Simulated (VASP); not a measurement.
# Gap, carriers and strain in BeSe, part 2 of 3

Aim: the gap of BeSe, the masses at its band edges and their response to strain. The start is a cell from a database of measured crystal structures.

VASP 6.6.1, plane waves and PAW; the level of theory is named at each step.

So far, least gap on mesh and path (eV): step 3 (bands on a dense mesh, LDA) 2.38; step 5 (bands with spin-orbit coupling, LDA, spin-orbit coupling) 2.23.

The database entry behind the starting cell differs from later determinations by our own check (about 1.3 % short), so it need not match the best structure at ambient conditions.

### Step 8. Bands on the mesh of the strain series

The unstrained gap is taken on the mesh of the strained cells, so that mesh errors cancel.

The input, INCAR:

```
SYSTEM = BeSe
PREC = Accurate
ENCUT = 400
EDIFF = 1E-06
NELM = 100
ISMEAR = 0
SIGMA = 0.02
LREAL = .FALSE.
ALGO = Normal
GGA = CA
NBANDS = 16
LORBIT = 11
LWAVE = .FALSE.
LCHARG = .FALSE.
KPAR = 4
ISIF = 2
```

The input, POSCAR:

```
BeSe
1.0
    0.0000000000      2.5350000000      2.5350000000
    2.5350000000      0.0000000000      2.5350000000
    2.5350000000      2.5350000000      0.0000000000
Be Se
1 1
Direct
    0.0000000000      0.0000000000      0.0000000000
    0.2500000000      0.2500000000      0.2500000000
```

The input, KPOINTS:

```
Automatic mesh
0
Gamma
10 10 10
0 0 0
```

The input, KPOINTS_OPT:

```
Line mode
16
Line-mode
Reciprocal
  0.00000000   0.00000000   0.00000000 GAMMA
  0.50000000   0.00000000   0.50000000 X

  0.50000000   0.00000000   0.50000000 X
  0.50000000   0.25000000   0.75000000 W

  0.50000000   0.25000000   0.75000000 W
  0.37500000   0.37500000   0.75000000 K

  0.37500000   0.37500000   0.75000000 K
  0.00000000   0.00000000   0.00000000 GAMMA

  0.00000000   0.00000000   0.00000000 GAMMA
  0.50000000   0.50000000   0.50000000 L

  0.50000000   0.50000000   0.50000000 L
  0.62500000   0.25000000   0.62500000 U

  0.62500000   0.25000000   0.62500000 U
  0.50000000   0.25000000   0.75000000 W

  0.50000000   0.25000000   0.75000000 W
  0.50000000   0.50000000   0.50000000 L

  0.50000000   0.50000000   0.50000000 L
  0.37500000   0.37500000   0.75000000 K

  0.62500000   0.25000000   0.62500000 U
  0.50000000   0.00000000   0.50000000 X
```

The projector-augmented-wave data sets are Be and Se (LDA family, release 64).

Run with:

```console
$ mpirun -np 4 vasp_std
```

It took 6.4 s on 4 MPI ranks of Intel Xeon 6975P-C (Granite Rapids), shared host; peak memory 0.55 GiB; 19 s of CPU time.

This step gave:

```
electronic steps                  : 10
bands                             : 16
irreducible k points              : 47
free energy (TOTEN)               : -10.01 eV
Fermi energy                      : 3.900 eV
pressure                          : 0.8252 GPa
least gap on mesh and path        : 2.375 eV
least direct gap on mesh and path : 4.517 eV
```

Electronic bands along the path, in eV, zero at the valence-band top; v1 is the highest filled band, c1 the lowest empty one:

```csv
point,v3,v2,v1,c1,c2,c3,c4
Γ,0.00,0.00,0.00,4.52,4.93,4.93,4.93
0.53 of the way,-3.28,-1.89,-1.89,3.51,5.57,8.39,8.39
X,-5.30,-2.83,-2.83,2.38,4.12,11.92,11.92
0.53 of the way,-5.03,-3.40,-3.26,3.80,5.31,9.90,10.51
W,-4.55,-4.08,-3.54,6.06,7.15,7.25,8.26
0.47 of the way,-4.73,-4.19,-2.98,4.68,6.93,8.36,9.27
K,-4.84,-4.31,-2.37,3.59,6.81,9.82,10.22
0.47 of the way,-4.03,-2.55,-0.77,5.35,6.30,6.75,7.96
Γ,0.00,0.00,0.00,4.52,4.93,4.93,4.93
0.47 of the way,-3.30,-0.61,-0.61,4.53,5.81,5.81,8.23
L,-6.01,-1.15,-1.15,4.41,5.90,5.90,9.89
0.47 of the way,-5.67,-2.62,-1.62,4.63,6.70,7.15,9.82
U,-4.84,-4.31,-2.37,3.59,6.81,9.82,10.22
0.47 of the way,-4.75,-4.22,-2.86,4.45,6.91,8.59,9.46
W,-4.55,-4.08,-3.54,6.06,7.15,7.25,8.26
0.53 of the way,-5.55,-2.86,-1.90,5.33,5.70,8.17,9.88
L,-6.01,-1.15,-1.15,4.41,5.90,5.90,9.89
0.47 of the way,-5.67,-2.62,-1.62,4.63,6.70,7.15,9.82
K,-4.84,-4.31,-2.37,3.59,6.81,9.82,10.22
jump to U,-4.84,-4.31,-2.37,3.59,6.81,9.82,10.22
0.47 of the way,-5.16,-3.47,-2.69,2.95,4.87,11.15,11.29
X,-5.30,-2.83,-2.83,2.38,4.12,11.92,11.92
```

Of the projections kept (Be, Se), the largest for each band there; the rest of the weight can lie on other orbitals:

```csv
point,v3,v2,v1,c1,c2,c3,c4
Γ,Se 0.89,Se 0.89,Se 0.89,Se 0.63,Be 0.72,Be 0.72,Be 0.72
X,Se 0.65,Se 0.74,Se 0.74,Be 0.51,Be 0.60,Be 0.59,Be 0.59
W,Se 0.60,Se 0.78,Se 0.70,Se 0.95,Be 0.71,Be 0.63,Se 0.56
K,Se 0.63,Se 0.72,Se 0.75,Be 0.52,Se 0.53,Be 0.54,Be 0.61
Γ,Se 0.89,Se 0.89,Se 0.89,Se 0.63,Be 0.72,Be 0.72,Be 0.72
L,Se 0.65,Se 0.79,Se 0.79,Be 0.57,Be 0.57,Be 0.57,Se 0.53
```

On this path the gap is indirect, 2.38 eV, with the valence top at Γ and the conduction bottom at X. The least direct gap is 4.52 eV.

### Step 9. Strained cell, atoms relaxed, strain hydrostatic -0.5 %

Strain can move atoms inside the cell where symmetry leaves them free, so a relaxation comes before the gap is read.

INCAR, as its differences from that of step 8:

```diff
@@ -10,3 +10,3 @@
 GGA = CA
-NBANDS = 16
+NBANDS = 10
 LORBIT = 11
@@ -15,2 +15,5 @@
 KPAR = 4
+IBRION = 2
+NSW = 30
 ISIF = 2
+EDIFFG = -0.003
```

The input, POSCAR:

```
BeSe
1.0
    0.0000000000      2.5223250000      2.5223250000
    2.5223250000      0.0000000000      2.5223250000
    2.5223250000      2.5223250000      0.0000000000
Be Se
1 1
Direct
    0.0000000000      0.0000000000      0.0000000000
    0.2500000000      0.2500000000      0.2500000000
```

KPOINTS is that of step 8.

Run with:

```console
$ mpirun -np 4 vasp_std
```

The job ended after 2.8 s (4 MPI ranks; peak memory 0.47 GiB; 6 s of CPU time).

The forces vanish from the start, and no atom moves.

Numbers from this step:

```yaml
electronic_steps: 11
bands: 10
free_energy_toten: -10.00 eV
fermi_energy: 4.051 eV
pressure: 2.203 GPa
gap_on_the_k_mesh: 2.341 eV
least_direct_gap_on_the_k_mesh: 4.632 eV
```

### Step 10. Bands of the strained cell, strain hydrostatic -0.5 %

The gap is read at the strained, relaxed geometry.

INCAR, as its differences from that of step 9:

```diff
@@ -10,3 +10,3 @@
 GGA = CA
-NBANDS = 10
+NBANDS = 16
 LORBIT = 11
@@ -15,5 +15,2 @@
 KPAR = 4
-IBRION = 2
-NSW = 30
 ISIF = 2
-EDIFFG = -0.003
```

POSCAR is that of step 9.

KPOINTS is that of step 9.

KPOINTS_OPT is that of step 8.

Run with:

```console
$ mpirun -np 4 vasp_std
```

It took 6.8 s on 4 MPI ranks; peak memory 0.57 GiB.

This step gave:

| Property | Result |
| --- | --- |
| electronic steps | 10 |
| bands | 16 |
| Fermi energy | 4.083 eV |
| pressure | 2.197 GPa |
| least gap on mesh and path | 2.341 eV |
| least direct gap on mesh and path | 4.632 eV |

The electronic bands at the labelled points (eV, zero at the valence-band top; v1 is the highest filled band, c1 the lowest empty one):

```csv
point,v3,v2,v1,c1,c2,c3,c4
Γ,0.00,0.00,0.00,4.63,4.93,4.93,4.93
0.47 of the way,-2.82,-1.66,-1.66,3.72,6.00,7.82,7.82
X,-5.38,-2.89,-2.89,2.34,4.11,12.05,12.05
0.53 of the way,-5.10,-3.47,-3.33,3.79,5.32,9.99,10.61
W,-4.62,-4.17,-3.62,6.08,7.20,7.25,8.35
0.47 of the way,-4.80,-4.28,-3.04,4.68,6.95,8.43,9.35
K,-4.91,-4.39,-2.42,3.57,6.84,9.90,10.33
0.53 of the way,-3.62,-2.17,-0.58,5.36,5.99,6.49,7.88
Γ,0.00,0.00,0.00,4.63,4.93,4.93,4.93
0.53 of the way,-3.91,-0.74,-0.74,4.56,5.92,5.92,8.85
L,-6.11,-1.17,-1.17,4.47,5.90,5.90,9.93
0.47 of the way,-5.76,-2.67,-1.65,4.64,6.76,7.17,9.89
U,-4.91,-4.39,-2.42,3.57,6.84,9.90,10.33
0.47 of the way,-4.82,-4.30,-2.92,4.44,6.93,8.65,9.55
W,-4.62,-4.17,-3.62,6.08,7.20,7.25,8.35
0.47 of the way,-5.51,-3.22,-2.16,5.40,5.85,8.80,9.75
L,-6.11,-1.17,-1.17,4.47,5.90,5.90,9.93
0.53 of the way,-5.66,-2.98,-1.77,4.49,7.19,7.51,9.58
K,-4.91,-4.39,-2.42,3.57,6.84,9.90,10.33
jump to U,-4.91,-4.39,-2.42,3.57,6.84,9.90,10.33
0.47 of the way,-5.24,-3.54,-2.75,2.92,4.87,11.26,11.41
X,-5.38,-2.89,-2.89,2.34,4.11,12.05,12.05
```

Of the projections kept (Be, Se), the largest for each band there; the rest of the weight can lie on other orbitals:

```csv
point,v3,v2,v1,c1,c2,c3,c4
Γ,Se 0.89,Se 0.89,Se 0.89,Se 0.64,Be 0.71,Be 0.71,Be 0.71
X,Se 0.65,Se 0.73,Se 0.73,Be 0.50,Be 0.60,Be 0.59,Be 0.59
W,Se 0.60,Se 0.78,Se 0.69,Se 0.95,Be 0.71,Be 0.62,Se 0.56
K,Se 0.63,Se 0.72,Se 0.74,Be 0.52,Se 0.53,Be 0.54,Be 0.61
Γ,Se 0.89,Se 0.89,Se 0.89,Se 0.64,Be 0.71,Be 0.71,Be 0.71
L,Se 0.65,Se 0.79,Se 0.79,Be 0.56,Be 0.57,Be 0.56,Se 0.52
```

The path shows an indirect gap of 2.34 eV (valence top at Γ, conduction bottom at X). The least direct gap is 4.63 eV.

### Step 11. Strained cell, atoms relaxed, strain hydrostatic 0.5 %

INCAR, as its differences from that of step 10:

```diff
@@ -10,3 +10,3 @@
 GGA = CA
-NBANDS = 16
+NBANDS = 10
 LORBIT = 11
@@ -15,2 +15,5 @@
 KPAR = 4
+IBRION = 2
+NSW = 30
 ISIF = 2
+EDIFFG = -0.003
```

The input, POSCAR:

```
BeSe
1.0
    0.0000000000      2.5476750000      2.5476750000
    2.5476750000      0.0000000000      2.5476750000
    2.5476750000      2.5476750000      0.0000000000
Be Se
1 1
Direct
    0.0000000000      0.0000000000      0.0000000000
    0.2500000000      0.2500000000      0.2500000000
```

KPOINTS is that of step 10.

Run with:

```console
$ mpirun -np 4 vasp_std
```

Run time: 3 s. Hardware: 4 MPI ranks; peak memory 0.46 GiB; 6.2 s of CPU time.

The forces vanish from the start, and no atom moves.

### Step 12. Bands of the strained cell, strain hydrostatic 0.5 %

INCAR, as its differences from that of step 11:

```diff
@@ -10,3 +10,3 @@
 GGA = CA
-NBANDS = 10
+NBANDS = 16
 LORBIT = 11
@@ -15,5 +15,2 @@
 KPAR = 4
-IBRION = 2
-NSW = 30
 ISIF = 2
-EDIFFG = -0.003
```

POSCAR is that of step 11.

KPOINTS is that of step 11.

KPOINTS_OPT is that of step 10.

Run with:

```console
$ mpirun -np 4 vasp_std
```

Run time: 7 s. Hardware: 4 MPI ranks; peak memory 0.52 GiB; 20 s of CPU time.

The electronic bands at the labelled points (eV, zero at the valence-band top; v1 is the highest filled band, c1 the lowest empty one):

```csv
point,v3,v2,v1,c1,c2,c3,c4
Γ,0.00,0.00,0.00,4.40,4.94,4.94,4.94
0.47 of the way,-2.76,-1.59,-1.59,3.75,5.94,7.72,7.72
X,-5.22,-2.77,-2.77,2.41,4.13,11.80,11.80
0.47 of the way,-5.01,-3.22,-3.12,3.51,5.05,10.24,10.74
W,-4.49,-4.00,-3.47,6.05,7.10,7.25,8.18
0.53 of the way,-4.68,-4.13,-2.80,4.45,6.88,8.52,9.38
K,-4.77,-4.22,-2.32,3.61,6.79,9.75,10.11
0.47 of the way,-3.97,-2.50,-0.75,5.31,6.29,6.70,7.88
Γ,0.00,0.00,0.00,4.40,4.94,4.94,4.94
0.47 of the way,-3.25,-0.60,-0.60,4.48,5.80,5.80,8.13
L,-5.91,-1.12,-1.12,4.36,5.90,5.90,9.85
0.47 of the way,-5.57,-2.57,-1.59,4.63,6.65,7.12,9.75
U,-4.77,-4.22,-2.32,3.61,6.79,9.75,10.11
0.53 of the way,-4.66,-4.11,-2.92,4.68,6.91,8.30,9.19
W,-4.49,-4.00,-3.47,6.05,7.10,7.25,8.18
0.47 of the way,-5.33,-3.11,-2.07,5.41,5.77,8.64,9.60
L,-5.91,-1.12,-1.12,4.36,5.90,5.90,9.85
0.53 of the way,-5.47,-2.88,-1.69,4.49,7.06,7.45,9.45
K,-4.77,-4.22,-2.32,3.61,6.79,9.75,10.11
jump to U,-4.77,-4.22,-2.32,3.61,6.79,9.75,10.11
0.53 of the way,-5.11,-3.27,-2.67,2.87,4.68,11.21,11.30
X,-5.22,-2.77,-2.77,2.41,4.13,11.80,11.80
```

Of the projections kept (Be, Se), the largest for each band there; the rest of the weight can lie on other orbitals:

```csv
point,v3,v2,v1,c1,c2,c3,c4
Γ,Se 0.89,Se 0.89,Se 0.89,Se 0.62,Be 0.72,Be 0.72,Be 0.72
X,Se 0.65,Se 0.74,Se 0.74,Be 0.52,Be 0.60,Be 0.59,Be 0.59
W,Se 0.60,Se 0.78,Se 0.70,Se 0.94,Be 0.72,Be 0.63,Se 0.56
K,Se 0.63,Se 0.73,Se 0.75,Be 0.53,Se 0.53,Be 0.54,Be 0.61
Γ,Se 0.89,Se 0.89,Se 0.89,Se 0.62,Be 0.72,Be 0.72,Be 0.72
L,Se 0.65,Se 0.80,Se 0.80,Be 0.57,Be 0.57,Be 0.57,Se 0.54
```

On this path the gap is indirect, 2.41 eV, with the valence top at Γ and the conduction bottom at X. The least direct gap is 4.40 eV.

### Step 13. Strained cell, atoms relaxed, strain along x -0.5 %

INCAR, as its differences from that of step 12:

```diff
@@ -10,3 +10,3 @@
 GGA = CA
-NBANDS = 16
+NBANDS = 10
 LORBIT = 11
@@ -15,2 +15,5 @@
 KPAR = 4
+IBRION = 2
+NSW = 30
 ISIF = 2
+EDIFFG = -0.003
```

The input, POSCAR:

```
BeSe
1.0
    0.0000000000      2.5350000000      2.5350000000
    2.5223250000      0.0000000000      2.5350000000
    2.5223250000      2.5350000000      0.0000000000
Be Se
1 1
Direct
    0.0000000000      0.0000000000      0.0000000000
    0.2500000000      0.2500000000      0.2500000000
```

KPOINTS is that of step 12.

Run with:

```console
$ mpirun -np 4 vasp_std
```

Elapsed: 3.8 s, on 4 MPI ranks; peak memory 0.53 GiB; 9.3 s of CPU time.

The run keeps the 8 symmetry operations of its start, so it cannot find a distortion of lower symmetry.

The forces vanish from the start, and no atom moves.

### Step 14. Bands of the strained cell, strain along x -0.5 %

INCAR, as its differences from that of step 13:

```diff
@@ -10,3 +10,3 @@
 GGA = CA
-NBANDS = 10
+NBANDS = 16
 LORBIT = 11
@@ -15,5 +15,2 @@
 KPAR = 4
-IBRION = 2
-NSW = 30
 ISIF = 2
-EDIFFG = -0.003
```

POSCAR is that of step 13.

KPOINTS is that of step 13.

The input, KPOINTS_OPT:

```
Line mode
16
Line-mode
Reciprocal
  0.00000000   0.00000000   0.00000000 GAMMA
  0.50000000   0.00000000   0.50000000 X

  0.50000000   0.00000000   0.50000000 X
  0.75251888   0.25251888   0.50000000 Y

  0.75251888   0.25251888   0.50000000 Y
  0.75251888   0.37625944   0.37625944 S

  0.75251888   0.37625944   0.37625944 S
  0.00000000   0.00000000   0.00000000 GAMMA

  0.00000000   0.00000000   0.00000000 GAMMA
  0.00000000  -0.50000000  -0.50000000 Z

  0.00000000  -0.50000000  -0.50000000 Z
  0.24748112  -0.37625944  -0.37625944 S1

  0.24748112  -0.37625944  -0.37625944 S1
  0.50000000   0.00000000   0.00000000 N

  0.50000000   0.00000000   0.00000000 N
  0.50000000  -0.25000000   0.25000000 P

  0.50000000  -0.25000000   0.25000000 P
  0.24748112  -0.50000000  -0.25251888 Y1

  0.24748112  -0.50000000  -0.25251888 Y1
  0.00000000  -0.50000000  -0.50000000 Z

  0.50000000   0.00000000   0.50000000 X
  0.50000000  -0.25000000   0.25000000 P
```

Run with:

```console
$ mpirun -np 4 vasp_std
```

Run time: 8.6 s. Hardware: 4 MPI ranks; peak memory 0.64 GiB; 28 s of CPU time.

The run ends at a pressure of 1.27 GPa.

### Step 15. Strained cell, atoms relaxed, strain along x 0.5 %

INCAR, as its differences from that of step 14:

```diff
@@ -10,3 +10,3 @@
 GGA = CA
-NBANDS = 16
+NBANDS = 10
 LORBIT = 11
@@ -15,2 +15,5 @@
 KPAR = 4
+IBRION = 2
+NSW = 30
 ISIF = 2
+EDIFFG = -0.003
```

The input, POSCAR:

```
BeSe
1.0
    0.0000000000      2.5350000000      2.5350000000
    2.5476750000      0.0000000000      2.5350000000
    2.5476750000      2.5350000000      0.0000000000
Be Se
1 1
Direct
    0.0000000000      0.0000000000      0.0000000000
    0.2500000000      0.2500000000      0.2500000000
```

KPOINTS is that of step 14.

Run with:

```console
$ mpirun -np 4 vasp_std
```

It took 3.8 s on 4 MPI ranks; peak memory 0.5 GiB; 9.8 s of CPU time.

The forces vanish from the start, and no atom moves.

### Step 16. Bands of the strained cell, strain along x 0.5 %

INCAR, as its differences from that of step 15:

```diff
@@ -10,3 +10,3 @@
 GGA = CA
-NBANDS = 10
+NBANDS = 16
 LORBIT = 11
@@ -15,5 +15,2 @@
 KPAR = 4
-IBRION = 2
-NSW = 30
 ISIF = 2
-EDIFFG = -0.003
```

POSCAR is that of step 15.

KPOINTS is that of step 15.

The input, KPOINTS_OPT:

```
Line mode
16
Line-mode
Reciprocal
  0.00000000   0.00000000   0.00000000 GAMMA
  0.50000000   0.00000000   0.50000000 X

  0.50000000   0.00000000   0.50000000 X
  0.25248137  -0.24751863   0.50000000 Y

  0.25248137  -0.24751863   0.50000000 Y
  0.00000000  -0.37375931   0.37375931 S

  0.00000000  -0.37375931   0.37375931 S
  0.00000000   0.00000000   0.00000000 GAMMA

  0.00000000   0.00000000   0.00000000 GAMMA
  0.00000000   0.50000000   0.50000000 Z

  0.00000000   0.50000000   0.50000000 Z
  0.00000000   0.37375931   0.62624069 S1

  0.00000000   0.37375931   0.62624069 S1
  0.00000000   0.00000000   0.50000000 N

  0.00000000   0.00000000   0.50000000 N
  0.50000000   0.25000000   0.75000000 P

  0.50000000   0.25000000   0.75000000 P
  0.25248137   0.50000000   0.75248137 Y1

  0.25248137   0.50000000   0.75248137 Y1
  0.00000000   0.50000000   0.50000000 Z

  0.50000000   0.00000000   0.50000000 X
  0.50000000   0.25000000   0.75000000 P
```

Run with:

```console
$ mpirun -np 4 vasp_std
```

Elapsed: 8.8 s, on 4 MPI ranks; peak memory 0.61 GiB.

Within 0.02 Å the cell has space group F-43m; at a tight tolerance a small distortion makes it I-4m2.

### Step 17. Deformation of the gap

This step: gap under strain, LDA; plane waves and PAW (VASP 6.6.1).

The slopes are differences of the gaps above.

No new run; the numbers come from the runs before.

Linear strain along the axis, or along all three; slopes differ where strain splits an edge or moves it to another point. Gap under strain:

```csv
strain,gap at -0.5 % (eV),gap unstrained (eV),gap at +0.5 % (eV),slope under compression (eV per unit strain),slope under tension (eV per unit strain)
hydrostatic,2.341,2.375,2.409,6.8,6.66
along x,2.321,2.375,2.365,10.9,-2.04
```

[end of part 2 of 3]

[Lines on the potential files, build, host, timing and source positions are cut from VASP's logs without a mark.]

[Logs are printed without paths, hosts, clocks, repeated set-up lines and the standing remarks that a program may print on its own settings, such as how far it seeks lower states.]

[Hosts, paths, dates, database ids (printed as entryN), source tags and the programs' standing remarks are cut or masked in the printed files.]

[In band tables of VASP the shares of atoms and orbitals are scaled to a sum of 1 inside the atoms' spheres.]
